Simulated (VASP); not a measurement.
# ZnIr (P-6m2) in VASP: notebook

Runs on ZnIr. Level: PBEsol. Tasks: single point.

Program: VASP 6.6.1. These are calculated values, not measurements. Logs are shortened: lines on timing, memory, paths and dates and some standing lists are left out, and cuts for length are marked.

**1. The cell of the first run**

Symmetry: P-6m2, No. 187, hexagonal system. The conventional cell has a = 2.766 Å, b = 2.766 Å, c = 4.112 Å, α = 90.00°, β = 90.00°, γ = 120.00°. Zn (site symmetry -6m2) has 6 Ir at 2.60 Å and 6 Zn at 2.77 Å within 3.4 Å. Within 3.4 Å of Ir (site symmetry -6m2) lie 6 Zn at 2.60 Å and 6 Ir at 2.77 Å.

**2. Single point, PBEsol (uniaxial strain along c: -1.0 %, then relaxed in part)**

The input, INCAR:

```
SYSTEM = ZnIr
  PREC = Accurate
  ENCUT = 520
  EDIFF = 1E-6
  ISMEAR = 0
  SIGMA = 0.1
  LREAL = .False.
  LASPH = .True.
  NELM = 60
  ALGO = Normal
  ISIF = 2
  LWAVE = .False.
  LCHARG = .False.
  GGA = PS
  NBANDS = 18
```

The input, KPOINTS:

```
Automatic mesh
0
Gamma
  18 18 10
  0 0 0
```

The input, POSCAR:

```
ZnIr
1.0
    2.7663229131      0.0000000000      0.0000000000
   -1.3831614565      2.3957059179      0.0000000000
    0.0000000000      0.0000000000      4.1118586289
Zn Ir
1 1
Direct
    0.6666666666      0.3333333334      0.5000000000
    0.0000000000      0.0000000000      0.0000000000
```

Potentials or basis: VASP PAW PBE potentials, release 64 (Zn, Ir).

Command:

```
$ cat potpaw_PBE.64/Zn/POTCAR potpaw_PBE.64/Ir/POTCAR > POTCAR
$ mpirun -np 1 vasp_std > vasp.out
```

OUTCAR:

```text
SYSTEM = ZnIr
   PREC = Accurate
   ENCUT = 520
   EDIFF = 1E-6
   ISMEAR = 0
   LREAL = .False.
   LASPH = .True.
   NELM = 60
   ISIF = 2
   GGA = PS

 ion  position               nearest neighbor table
   1  0.667  0.333  0.500-   2 2.60   2 2.60   2 2.60   2 2.60   2 2.60   2 2.60
   2  0.000  0.000  0.000-   1 2.60   1 2.60   1 2.60   1 2.60   1 2.60   1 2.60

  LATTYP: Found a hexagonal cell.
 ALAT       =     2.7663229131
 C/A-ratio  =     1.4863986447

  Lattice vectors:

 A1 = (   2.7663229131,   0.0000000000,   0.0000000000)
 A2 = (  -1.3831614565,   2.3957059179,   0.0000000000)
 A3 = (   0.0000000000,   0.0000000000,   4.1118586289)

Analysis of symmetry for initial positions (statically):
=====================================================================
 Subroutine PRICEL returns:
 Original cell was already a primitive cell.

 Routine SETGRP: Setting up the symmetry group for a
 hexagonal supercell.

 Subroutine GETGRP returns: Found 12 space group operations
 (whereof 12 operations were pure point group operations)
 out of a pool of 24 trial point group operations.

The static configuration has the point symmetry D_3h.

Analysis of symmetry for dynamics (positions and initial velocities):
=====================================================================
 Subroutine PRICEL returns:
 Original cell was already a primitive cell.

 Routine SETGRP: Setting up the symmetry group for a
 hexagonal supercell.

 Subroutine GETGRP returns: Found 12 space group operations
 (whereof 12 operations were pure point group operations)
 out of a pool of 24 trial point group operations.

The dynamic configuration has the point symmetry D_3h.

 Subroutine INISYM returns: Found 12 space group operations
 (whereof 12 operations are pure point group operations),
 and found     1 'primitive' translations

----------------------------------------------------------------------------------------

                                     Primitive cell

  volume of cell :      27.2505

  direct lattice vectors                    reciprocal lattice vectors
     2.766322913  0.000000000  0.000000000     0.361490698  0.208706752  0.000000000
    -1.383161457  2.395705918  0.000000000     0.000000000  0.417413503  0.000000000
     0.000000000  0.000000000  4.111858629     0.000000000  0.000000000  0.243199023

  length of vectors
     2.766322913  2.766322913  4.111858629     0.417413503  0.417413503  0.243199023

  position of ions in fractional coordinates (direct lattice)
     0.666666667  0.333333333  0.500000000
     0.000000000  0.000000000  0.000000000

  ion indices of the primitive-cell ions
   primitive index   ion index
                 1           1
                 2           2

----------------------------------------------------------------------------------------

 KPOINTS: Automatic mesh

Automatic generation of k-mesh.
 Grid dimensions read from file:
 generate k-points for:   18   18   10

 Generating k-lattice:

  Cartesian coordinates                     Fractional coordinates (reciprocal lattice)
     0.020082817  0.011594820  0.000000000     0.055555556  0.000000000  0.000000000
     0.000000000  0.023189639  0.000000000     0.000000000  0.055555556  0.000000000
     0.000000000  0.000000000  0.024319902     0.000000000  0.000000000  0.100000000

  Length of vectors
     0.023189639  0.023189639  0.024319902

  Shift w.r.t. Gamma in fractional coordinates (k-lattice)
     0.000000000  0.000000000  0.000000000

 Subroutine IBZKPT returns following result:
 ===========================================

 Found    222 irreducible k-points:

 Following reciprocal coordinates:
            Coordinates               Weight
  0.000000  0.000000  0.000000      1.000000
  0.055556 -0.000000  0.000000      6.000000
  0.111111 -0.000000  0.000000      6.000000
  0.166667  0.000000  0.000000      6.000000
  0.222222  0.000000  0.000000      6.000000
  0.277778  0.000000  0.000000      6.000000
[... 16 lines left out ...]
  0.333333  0.111111  0.000000     12.000000
  0.388889  0.111111  0.000000     12.000000
 [... further k-points ...]
   k-points           NKPTS =    222   k-points in BZ     NKDIM =    222   number of bands    NBANDS=     18
   number of dos      NEDOS =    301   number of ions     NIONS =      2
   total plane-waves  NPLWV =  18432
   dimension x,y,z NGX =    24 NGY =   24 NGZ =   32
   dimension x,y,z NGXF=    48 NGYF=   48 NGZF=   64
   ions per type =               1   1
   NGX,Y,Z   is equivalent  to a cutoff of  14.42, 14.42, 12.94 a.u.
   NGXF,Y,Z  is equivalent  to a cutoff of  28.85, 28.85, 25.88 a.u.
 SYSTEM =  ZnIr
   PREC   = accura    normal or accurate (medium, high low for compatibility)
   ISTART =      0    job   : 0-new  1-cont  2-samecut
   ICHARG =      2    charge: 1-file 2-atom 10-const
   ISPIN  =      1    spin polarized calculation?
   LNONCOLLINEAR =      F non collinear calculations
   LSORBIT =      F    spin-orbit coupling
   LASPH  =      T    aspherical Exc in radial PAW
   ENCUT  =  520.0 eV  38.22 Ry    6.18 a.u.   5.14  5.14  7.65*2*pi/ulx,y,z
   NELM   =     60;   NELMIN=  2; NELMDL= -5     # of ELM steps
   EDIFF  = 0.1E-05   stopping-criterion for ELM
   LREAL  =      F    real-space projection
   EDIFFG = 0.1E-04   stopping-criterion for IOM
   NSW    =      0    number of steps for IOM
   IBRION =     -1    ionic relax: 0-MD 1-quasi-New 2-CG
   NFREE  =      0    steps in history (QN), initial steepest desc. (CG)
   ISIF   =      2    stress and relaxation
   ISYM   =      2    0-nonsym 1-usesym 2-fastsym
   POTIM  = 0.5000    time-step for ionic-motion
   TEBEG  =    0.0;   TEEND  =   0.0 temperature during run
   PSTRESS=    0.0 pullay stress
   NELECT =      21.0000    total number of electrons
   NUPDOWN=      -1.0000    fix difference up-down
   EMIN   =  10.00;   EMAX   =-10.00  energy-range for DOS
   EFERMI =   0.00;   METHOD = LEGACY
   ISMEAR =     0;   SIGMA  =   0.10  broadening in eV -4-tet -1-fermi 0-gaus
   EFERMI_NEDOS =   21; number of points for ismear=-14 and -15
   IALGO  =     38    algorithm
   IMIX   =      4    mixing-type and parameters
     AMIX     =   0.40;   BMIX     =  1.00
     AMIX_MAG =   1.60;   BMIX_MAG =  1.00
  volume/ion in A,a.u.               =      13.63        91.95
  Fermi-wavevector in a.u.,A,eV,Ry     =   1.500916  2.836320 30.650512  2.252749
  Thomas-Fermi vector in A             =   2.612354
   LORBIT       =      0    0 simple, 1 ext, 2 COOP (PROOUT), +10 PAW based schemes
   GGA     = PS    functional components
   LHFCALC =     F    Hartree Fock is set to
   AEXX    =    0.0000 exact exchange contribution
   IVDW    =     0    specifies the selected vdW correction
   LEPSILON=     F    determine dielectric tensor
   LRPA    =     F    only Hartree local field effects (RPA)
 non-spin polarized calculation
 Gauss-broadening in eV      SIGMA  =   0.10
  energy-cutoff  :      520.00
  volume of cell :       27.25
 maximum number of plane-waves:       746
 NGX is ok and might be reduce to    24
   NGX = 11   NGY = 11   NGZ = 15

 number of electron      21.0000001 magnetization

 Free energy of the ion-electron system (eV)
  ---------------------------------------------------
  ext. energy  EPLUGINS =         0.00000000
  ---------------------------------------------------
  free energy    TOTEN  =       -11.73827128 eV

  energy without entropy =      -11.73200683  energy(sigma->0) =      -11.73513905

 E-fermi :   6.5173     XC(G=0): -13.3254

 val. band max:        6.5155495988   @ k =   0.2222   0.1111   0.3000
 cond. band min:       6.5249678751   @ k =   0.1667   0.1667   0.3000
 fundamental gap:      0.0094182763
 Fermi energy:         6.5173065298

 k-point     1 :       0.0000    0.0000    0.0000
  band No.  band energies     occupation
      1      -4.1770      2.00000
      2      -1.4066      2.00000
      3      -0.5718      2.00000
      4      -0.5718      2.00000
      5      -0.2371      2.00000
      6      -0.2371      2.00000
[... 10 lines left out ...]
     17      26.2068      0.00000
     18      26.2068      0.00000

 k-point     2 :       0.0556   -0.0000    0.0000
  band No.  band energies     occupation
      1      -4.0781      2.00000
      2      -1.3701      2.00000
      3      -0.5857      2.00000
      4      -0.5532      2.00000
      5      -0.2572      2.00000
      6      -0.2446      2.00000
[... 10 lines left out ...]
     17      25.9338      0.00000
     18      26.9793      0.00000

 k-point     3 :       0.1111   -0.0000    0.0000
  band No.  band energies     occupation
      1      -3.7877      2.00000
      2      -1.2736      2.00000
      3      -0.6213      2.00000
      4      -0.4992      2.00000
      5      -0.3162      2.00000
      6      -0.2663      2.00000
[... 10 lines left out ...]
     17      25.9175      0.00000
     18      26.1522      0.00000

 k-point     4 :       0.1667    0.0000    0.0000
  band No.  band energies     occupation
      1      -3.3252      2.00000
      2      -1.1557      2.00000
      3      -0.6572      2.00000
      4      -0.4154      2.00000
      5      -0.4097      2.00000
      6      -0.2997      2.00000
[... 375 lines left out ...]
      4      -0.4880      2.00000
      5      -0.4539      2.00000
      6       0.2656      2.00000
[... 10 lines left out ...]
     17      22.6306      0.00000
     18      25.2607      0.00000

 k-point    23 :       0.3333    0.1111    0.0000
  band No.  band energies     occupation
      1      -1.2613      2.00000
      2      -0.9506      2.00000
      3      -0.9237      2.00000
      4      -0.4848      2.00000
      5      -0.2749      2.00000
      6       0.7058      2.00000
[... 10 lines left out ...]
     17      20.7049      0.00000
     18      24.3335      0.00000

 k-point    24 :       0.3889    0.1111    0.0000
  band No.  band energies     occupation
      1      -1.2680      2.00000
      2      -0.9940      2.00000
      3      -0.9071      2.00000
      4      -0.5043      2.00000
      5      -0.1506      2.00000
      6       1.0560      2.00000
[... 10 lines left out ...]
     17      20.2539      0.00000
     18      23.7019      0.00000

 [... further k-points ...]
[... 5 lines left out ...]
  --------------------------------------------------------------------------------------
  -------------------------------------------------------------------------------------
  Total        0.1091060      0.1091060      0.6545297      0.0000000      0.0000000      0.0000000
  in kB        6.4148234      6.4148234     38.4826859      0.0000000      0.0000000      0.0000000
  external PRESSURE =      17.1041109 kB  Pullay stress =       0.0000000 kB

 VOLUME and BASIS-vectors are now :
 -----------------------------------------------------------------------------
  energy-cutoff  :      520.00
  volume of cell :       27.25
      direct lattice vectors                 reciprocal lattice vectors
     2.766322913  0.000000000  0.000000000     0.361490698  0.208706752  0.000000000
    -1.383161457  2.395705918  0.000000000     0.000000000  0.417413503  0.000000000
     0.000000000  0.000000000  4.111858629     0.000000000  0.000000000  0.243199023

 POSITION                                       TOTAL-FORCE (eV/Angst)
 -----------------------------------------------------------------------------------
      1.38316      0.79857      2.05593        -0.000000      0.000000      0.000000
      0.00000      0.00000      0.00000         0.000000     -0.000000      0.000000
 -----------------------------------------------------------------------------------
    total drift:                                0.000000     -0.000000     -0.000000

  FREE ENERGIE OF THE ION-ELECTRON SYSTEM (eV)
  ---------------------------------------------------
  free  energy   TOTEN  =       -11.7382712756 eV

  energy  without entropy=      -11.7320068302  energy(sigma->0) =      -11.73513905
```

Run time: 72 s. Hardware: 1 thread of Intel Xeon Platinum 8175M at 2.50GHz (Skylake/Cascade Lake), shared host; peak memory 0.25 GiB.

Results:

| Quantity | Value |
| --- | --- |
| Free energy | -11.7383 eV |
| Pressure | 1.7 GPa |
| Band gap on the k mesh | zero (an odd number of electrons rules out a gap without spin polarisation) |

Caveat: the cell differs from its parent crystal (uniaxial strain along c: -1.0 %, then relaxed in part); the PAW data sets were made with another functional, which shifts forces and pressure a little; spin-orbit coupling is left out, which moves the levels of the heavy elements.

**3. Single point, PBEsol (uniaxial strain along c: -1.0 %)**

The input, INCAR:

```
SYSTEM = ZnIr
PREC = Accurate ; ENCUT = 520
EDIFF = 1E-6 ; ISMEAR = 0
SIGMA = 0.1 ; LREAL = .FALSE.
LASPH = .TRUE. ; NELM = 100
ALGO = Normal ; ISIF = 2
LWAVE = .FALSE. ; LCHARG = .TRUE.
GGA = PS ; LELF = .TRUE.
LVHAR = .TRUE. ; NBANDS = 18
```

The input, KPOINTS:

```
Automatic mesh
0
G
  18 18 10
  0 0 0
```

The input, POSCAR:

```
ZnIr
1.0
    2.7646399717      0.0000000000      0.0000000000
   -1.3823199858      2.3942484478      0.0000000000
    0.0000000000      0.0000000000      4.1118586289
Zn Ir
1 1
Direct
    0.6666666667      0.3333333333      0.5000000000
    0.0000000000      0.0000000000      0.0000000000
```

Potentials or basis: VASP PAW PBE potentials, release 64 (Zn, Ir).

Command:

```
$ cat potpaw_PBE.64/Zn/POTCAR potpaw_PBE.64/Ir/POTCAR > POTCAR
$ mpirun -np 1 vasp_std > vasp.out
```

Wall time 70 s (1 thread of Intel Xeon Platinum 8175M at 2.50GHz (Skylake/Cascade Lake), shared host); peak memory 0.24 GiB.

It converged, with:

```yaml
Free_energy: -11.7381 eV
Pressure: 2.0 GPa
Band_gap_on_the_k_mesh: zero (an odd number of electrons rules out a gap without spin polarisation)
```

Stress tensor (GPa, compression positive):
```
0.97 0.00 0.00
0.00 0.97 0.00
0.00 0.00 4.06
```

Levels at points of the mesh, in eV from the Fermi level:
```tsv
k point	band 8	band 9	band 10	band 11	band 12	band 13
(0.00, 0.00, 0.00)	-2.69	-2.69	-0.65	-0.05	-0.05	5.87
(0.50, 0.00, 0.00)	-3.83	-2.00	-0.59	1.52	3.79	7.29
(0.00, 0.00, 0.50)	-3.28	-2.50	-2.50	-0.14	-0.14	12.10
(0.50, 0.00, 0.50)	-1.32	-1.31	-1.16	0.65	1.53	4.73
```

Caveat: the cell differs from its parent crystal (uniaxial strain along c: -1.0 %); the PAW data sets were made with another functional, which shifts forces and pressure a little; spin-orbit coupling is left out, which moves the levels of the heavy elements.

**4. Single point, PBEsol (uniaxial strain along c: +1.0 %, then relaxed in part)**

The input, INCAR:

```
PREC = Accurate
ENCUT = 520
EDIFF = 1E-6
ISMEAR = 0
SIGMA = 0.1
LREAL = False
LASPH = True
NELM = 100
ALGO = Normal
ISIF = 2
LWAVE = False
LCHARG = False
GGA = PS
NBANDS = 18
```

The input, KPOINTS:

```
regular mesh
0
Gamma
  18 18 10
```

The input, POSCAR:

```
ZnIr
1.0
    2.7496349112      0.0000000000      0.0000000000
   -1.3748174556      2.3812536842      0.0000000000
    0.0000000000      0.0000000000      4.1949264800
Zn Ir
1 1
Direct
    0.6666666667      0.3333333333      0.5000000000
    0.0000000000      0.0000000000      0.0000000000
```

Command:

```
$ cat potpaw_PBE.64/Zn/POTCAR potpaw_PBE.64/Ir/POTCAR > POTCAR
$ mpirun -np 1 vasp_std > vasp.out
```

Wall time 73 s (1 thread of Intel Xeon Platinum 8175M at 2.50GHz (Skylake/Cascade Lake), shared host); peak memory 0.23 GiB.

Results (log left out):

```yaml
Free_energy: -11.7401 eV
Pressure: -0.3 GPa
Band_gap_on_the_k_mesh: zero (an odd number of electrons rules out a gap without spin polarisation)
```

Stress tensor (GPa, compression positive):
```
 0.63  0.00  0.00
 0.00  0.63  0.00
 0.00  0.00 -2.11
```

Levels at points of the mesh, in eV from the Fermi level:
```
           k point  band 8  band 9  band 10  band 11  band 12  band 13
(0.00, 0.00, 0.00)   -2.70   -2.70    -0.93     0.00     0.00     5.31
(0.50, 0.00, 0.00)   -3.83   -1.93    -0.60     1.59     3.75     7.02
(0.00, 0.00, 0.50)   -3.45   -2.55    -2.55    -0.08    -0.08    11.48
(0.50, 0.00, 0.50)   -1.33   -1.24    -1.22     0.65     1.60     4.43
```

Caveat: the cell differs from its parent crystal (uniaxial strain along c: +1.0 %, then relaxed in part); the PAW data sets were made with another functional, which shifts forces and pressure a little; spin-orbit coupling is left out, which moves the levels of the heavy elements.

**5. Summary**

| cell | gap on the mesh (eV) | pressure (GPa) |
| --- | --- | --- |
| a = 2.766, b = 2.766, c = 4.112 Å, angles 90.0, 90.0, 120.0°, 2 atoms | none | 1.7 |
| a = 2.765, b = 2.765, c = 4.112 Å, angles 90.0, 90.0, 120.0°, 2 atoms | none | 2.0 |
| a = 2.750, b = 2.750, c = 4.195 Å, angles 90.0, 90.0, 120.0°, 2 atoms | none | -0.3 |

Alike in all rows: task single point; level PBEsol; potentials or basis VASP PAW PBE potentials, release 64 (Zn, Ir); no spin polarisation; k mesh 18 × 18 × 10; cutoff (eV) 520; smearing gaussian 0.1 eV.

Caveats: the PAW data sets were made with another functional, which shifts forces and pressure a little; spin-orbit coupling is left out, which moves the levels of the heavy elements.

Total energies depend on the potentials used, so only differences within one code and one set of settings carry meaning.
